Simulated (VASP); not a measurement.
# GdBi (Fm-3m) in VASP: a series of runs, part 2 of 2

VASP 6.6.1.

### 3 Single point, PBEsol+U, collinear spin, antiferromagnetic start

This run uses another cell than the first one, of 32.59 Å³/atom, 0.889 times its volume.

The input, INCAR:

```
PREC = Accurate
ENCUT = 520
EDIFF = 1E-6
ISMEAR = -1
SIGMA = 0.1
LREAL = False
LASPH = True
NELM = 150
ALGO = Normal
ISIF = 2
LWAVE = False
LCHARG = False
ISPIN = 2
MAGMOM = 7.83 -7.83 0 0
LORBIT = 11
LMAXMIX = 6
LDAU = True
LDAUTYPE = 2
LDAUL = 3 -1
LDAUU = 6 0
LDAUJ = 0 0
LDAUPRINT = 1
GGA = PS
NELECT = 65.6
NBANDS = 45
KPAR = 4
```

The input, KPOINTS:

```
regular mesh
0
Gamma
  12 12 6
```

The input, POSCAR:

```
GdBi
1.0
    0.0000000000      3.1941487437      3.1941487437
    3.1941487437      0.0000000000      3.1941487437
    6.3882974874      6.3882974874      0.0000000000
Gd Bi
2 2
Direct
    0.0000000000      0.0000000000      0.0000000000
    0.0000000000      0.0000000000      0.5000000000
    0.5000000000      0.5000000000      0.2500000000
    0.5000000000      0.5000000000      0.7500000000
```

Potentials or basis: VASP PAW PBE potentials, release 64 (Gd, Bi_d).

On the command line:

```
$ cat potpaw_PBE.64/Gd/POTCAR potpaw_PBE.64/Bi_d/POTCAR > POTCAR
$ mpirun -np 4 vasp_std > vasp.out
```

OUTCAR:

```text
PREC = Accurate
   ENCUT = 520
   EDIFF = 1E-6
   ISMEAR = -1
   LREAL = False
   LASPH = True
   NELM = 150
   ISIF = 2
   ISPIN = 2
   LORBIT = 11
   GGA = PS
   NELECT = 65.6

 ion  position               nearest neighbor table
   1  0.000  0.000  0.000-   4 3.19   3 3.19   4 3.19   3 3.19   4 3.19   3 3.19
   2  0.000  0.000  0.500-   3 3.19   3 3.19   4 3.19   3 3.19   4 3.19   4 3.19
   3  0.500  0.500  0.250-   1 3.19   1 3.19   2 3.19   1 3.19   2 3.19   2 3.19
   4  0.500  0.500  0.750-   2 3.19   1 3.19   2 3.19   1 3.19   2 3.19   1 3.19

  LATTYP: Found a trigonal (rhomboedric) cell.
 ALAT       =     7.8240345846
 COS(alpha) =     0.8333333333

  Lattice vectors:

 A1 = (   6.3882974874,   3.1941487437,  -3.1941487437)
 A2 = (   3.1941487437,   3.1941487437,  -6.3882974874)
 A3 = (   3.1941487437,   6.3882974874,  -3.1941487437)

Analysis of symmetry for initial positions (statically):
=====================================================================
 Subroutine PRICEL returns following result:

  LATTYP: Found a face centered cubic cell.
 ALAT       =     6.3882974874
[... 12 lines left out ...]
 Subroutine GETGRP returns: Found 12 space group operations
 (whereof 12 operations were pure point group operations)
 out of a pool of 12 trial point group operations.

The static configuration has the point symmetry D_3d.

Analysis of symmetry for dynamics (positions and initial velocities):
=====================================================================
 Subroutine PRICEL returns following result:

  LATTYP: Found a face centered cubic cell.
 ALAT       =     6.3882974874
[... 12 lines left out ...]
 Subroutine GETGRP returns: Found 12 space group operations
 (whereof 12 operations were pure point group operations)
 out of a pool of 12 trial point group operations.

The dynamic configuration has the point symmetry D_3d.

[... 269 lines left out ...]
 Free energy of the ion-electron system (eV)
  ---------------------------------------------------
  ext. energy  EPLUGINS =         0.00000000
  ---------------------------------------------------
  free energy    TOTEN  =       -37.57755222 eV

  energy without entropy =      -37.53572599  energy(sigma->0) =      -37.55663910

 E-fermi :   4.3868     XC(G=0): -10.0177

 val. band max:        4.3619648824   @ k =  -0.1667  -0.1667   0.1667
 cond. band min:       4.3873086418   @ k =   0.2500   0.2500   0.0000
 fundamental gap:      0.0253437594
 Fermi energy:         4.3868322621

 spin component 1

 k-point     1 :       0.0000    0.0000    0.0000
  band No.  band energies     occupation
      1     -41.0314      1.00000
      2     -37.8456      1.00000
      3     -18.3689      1.00000
      4     -18.3651      1.00000
      5     -18.3651      1.00000
      6     -17.0897      1.00000
[... 2249 lines left out ...]
     43       7.6695      0.00000
     44       7.7231      0.00000

 [... further k-points ...]

 [bands above 44 left out]

------------------------ aborting loop because EDIFF is reached ----------------------------------------

  FORCE on cell =-STRESS in cart. coord.  units (eV):
  Direction    XX          YY          ZZ          XY          YZ          ZX
  --------------------------------------------------------------------------------------
  -------------------------------------------------------------------------------------
  Total       -4.8628869     -4.8628869     -4.8628869      0.0239522     -0.0239522     -0.0239522
  in kB      -59.7694630    -59.7694630    -59.7694630      0.2943956     -0.2943956     -0.2943956
  external PRESSURE =     -59.7694630 kB  Pullay stress =       0.0000000 kB

 VOLUME and BASIS-vectors are now :
 -----------------------------------------------------------------------------
  energy-cutoff  :      520.00
  volume of cell :      130.35
      direct lattice vectors                 reciprocal lattice vectors
     0.000000000  3.194148744  3.194148744    -0.156536229  0.156536229  0.156536229
     3.194148744  0.000000000  3.194148744     0.156536229 -0.156536229  0.156536229
     6.388297487  6.388297487  0.000000000     0.078268115  0.078268115 -0.078268115

 POSITION                                       TOTAL-FORCE (eV/Angst)
 -----------------------------------------------------------------------------------
      0.00000      0.00000      0.00000         0.000000      0.000000     -0.000000
      3.19415      3.19415      0.00000         0.000000     -0.000000     -0.000000
      3.19415      3.19415      3.19415        -0.000000     -0.000000      0.000000
      6.38830      6.38830      3.19415         0.000000      0.000000      0.000000
 -----------------------------------------------------------------------------------
    total drift:                                0.000000      0.000000      0.000000

  FREE ENERGIE OF THE ION-ELECTRON SYSTEM (eV)
  ---------------------------------------------------
  free  energy   TOTEN  =       -37.5775522178 eV

  energy  without entropy=      -37.5357259879  energy(sigma->0) =      -37.55663910

 total charge

# of ion       s       p       d       f       tot
--------------------------------------------------
    1        2.026   5.585   0.514   6.946  15.072
    2        2.026   5.585   0.514   6.946  15.072
    3        1.430   1.688   9.881   0.000  12.999
    4        1.430   1.688   9.881   0.000  12.999
--------------------------------------------------
tot          6.913  14.546  20.789  13.893  56.141

 magnetization (x)

# of ion       s       p       d       f       tot
--------------------------------------------------
    1       -0.001  -0.075   0.097   6.913   6.934
    2        0.001   0.075  -0.097  -6.913  -6.934
    3        0.000   0.000   0.000   0.000   0.000
    4        0.000   0.000   0.000   0.000   0.000
--------------------------------------------------
tot          0.000   0.000   0.000   0.000   0.000
```

stdout:

```text
POSCAR found type information on POSCAR GdBi
 POSCAR found :  2 types and       4 ions
 scaLAPACK will be used
 -----------------------------------------------------------------------------
|                                                                             |
[... 28 lines left out ...]
 FFT: planning ... GRID_SOFT
 FFT: planning ... GRID
 WAVECAR not read
 entering main loop
 the old and the new charge density differ
 old charge density:    66.00000 new   65.60000
BRMIX: very serious problems
 the old and the new charge density differ
 old charge density:    66.00000 new   65.60000
BRMIX: very serious problems
 the old and the new charge density differ
 old charge density:    66.00000 new   65.60000
BRMIX: very serious problems
 the old and the new charge density differ
 old charge density:    66.00000 new   65.60000
    0.682E+01
```

Run time: 21 min. Hardware: 4 MPI ranks of Intel Xeon Platinum 8488C (Sapphire Rapids), shared host; peak memory 0.99 GiB.

Results:

| Quantity | Value |
| --- | --- |
| Free energy | -37.5776 eV |
| Net moment | 0.00 μB per cell |
| Site moments | Gd +6.93, -6.93; Bi +0.00 μB |
| Valence electrons inside the program's atomic spheres | Gd 15.07; Bi 13.00 |

Levels at points of the mesh, in eV from the Fermi level:
Spin up:
```
           k point  band 29  band 30  band 31  band 32  band 33  band 34  band 35  band 36  band 37  band 38
(0.00, 0.00, 0.00)    -1.32    -1.32     1.15     1.16     1.16     1.49     1.49     1.51     2.26     2.26
(0.50, 0.00, 0.00)    -2.14    -1.32    -1.31    -0.13    -0.13     0.09     2.89     2.91     3.01     3.13
(0.00, 0.00, 0.50)    -1.86    -0.71    -0.71    -0.38    -0.38     1.66     1.88     1.88     2.27     2.63
(0.50, 0.00, 0.50)    -2.65    -1.51    -1.44    -0.92    -0.73     1.28     1.89     2.96     3.01     3.12
```
Spin down:
| k point | band 31 | band 32 | band 33 | band 34 | band 35 | band 36 |
| --- | --- | --- | --- | --- | --- | --- |
| (0.00, 0.00, 0.00) | 1.15 | 1.16 | 1.16 | 1.49 | 1.49 | 1.51 |
| (0.50, 0.00, 0.00) | -1.31 | -0.13 | -0.13 | 0.09 | 2.89 | 2.91 |
| (0.00, 0.00, 0.50) | -0.71 | -0.38 | -0.38 | 1.66 | 1.88 | 1.88 |
| (0.50, 0.00, 0.50) | -1.44 | -0.92 | -0.73 | 1.28 | 1.89 | 2.96 |

Eigenvalues of the final occupation matrices:
```
    site  spin  trace                         eigenvalues
site 1 f     1   6.93  0.99 0.99 0.99 0.99 0.99 0.99 0.99
site 1 f     2   0.02  0.00 0.00 0.00 0.00 0.00 0.00 0.00
site 2 f     1   0.02  0.00 0.00 0.00 0.00 0.00 0.00 0.00
site 2 f     2   6.93  0.99 0.99 0.99 0.99 0.99 0.99 0.99
```

Caveat: the cell carries a net charge on a neutralising background, which shifts energy and pressure; the cell is charged against a uniform background, so pressure and absolute levels hang on convention; the PAW data sets were made with another functional, which shifts forces and pressure a little; spin-orbit coupling is left out, which moves the levels of the heavy elements.
